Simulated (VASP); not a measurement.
Wanted: the native input for a VASP 6.6.1 run.

* Task: md scan
* Functional: LDA
* Potentials or basis: VASP PAW LDA potentials, release 64 (F, Li_sv)
* Cutoff: 750 eV
* k mesh: 4 × 4 × 4
* Occupations: gaussian, width 0.03 eV
* Spin: no spin polarisation
* Mode name: optical mode at Gamma along x
* Step ang: 0.01
* Start ang: -0.04
* Mode mass amu: 5.08315
* Ladder: scan
* Ladder role: point
* Ladder axis: EDIFF
* Ladder value: 1e-06
* Further INCAR settings: ALGO = Normal; EDIFF = 1e-06; ISYM = 0; IBRION = 0; POTIM = 1; NSW = 9

The structure of LiF (Griceite) lies in POSCAR:

```
LiF
1.0
    0.0000000000      2.0140000000      2.0140000000
    2.0140000000      0.0000000000      2.0140000000
    2.0140000000      2.0140000000      0.0000000000
F Li
1 1
Direct
    0.5026569707      0.4973430293      0.4973430293
   -0.0072735159      0.0072735159      0.0072735159

    0.0026755695   0.0000000000   0.0000000000
   -0.0073244305   0.0000000000   0.0000000000
```

These files were run (other wordings do the same):

INCAR

```
SYSTEM = LiF
ALGO = Normal
EDIFF = 1E-6
ENCUT = 750
GGA = CA
IBRION = 0
ISMEAR = 0
ISYM = 0
KPAR = 2
LASPH = .TRUE.
LCHARG = .FALSE.
LREAL = .FALSE.
LWAVE = .FALSE.
NELMIN = 4
NSW = 9
POTIM = 1
PREC = Accurate
SIGMA = 0.03
SMASS = -2
```

KPOINTS

```
Automatic mesh
0
Gamma
  4 4 4
  0 0 0
```

Potentials or basis: VASP PAW LDA potentials, release 64 (F, Li_sv).

Run with:

```sh
$ cat potpaw_LDA.64/F/POTCAR potpaw_LDA.64/Li_sv/POTCAR > POTCAR
$ mpirun -np 2 vasp_std > vasp.out
```

It took 9.3 s on 2 MPI ranks on Intel(R) Xeon(R) Platinum 8488C (Sapphire Rapids) (shared host), peak memory 0.14 GiB a rank.
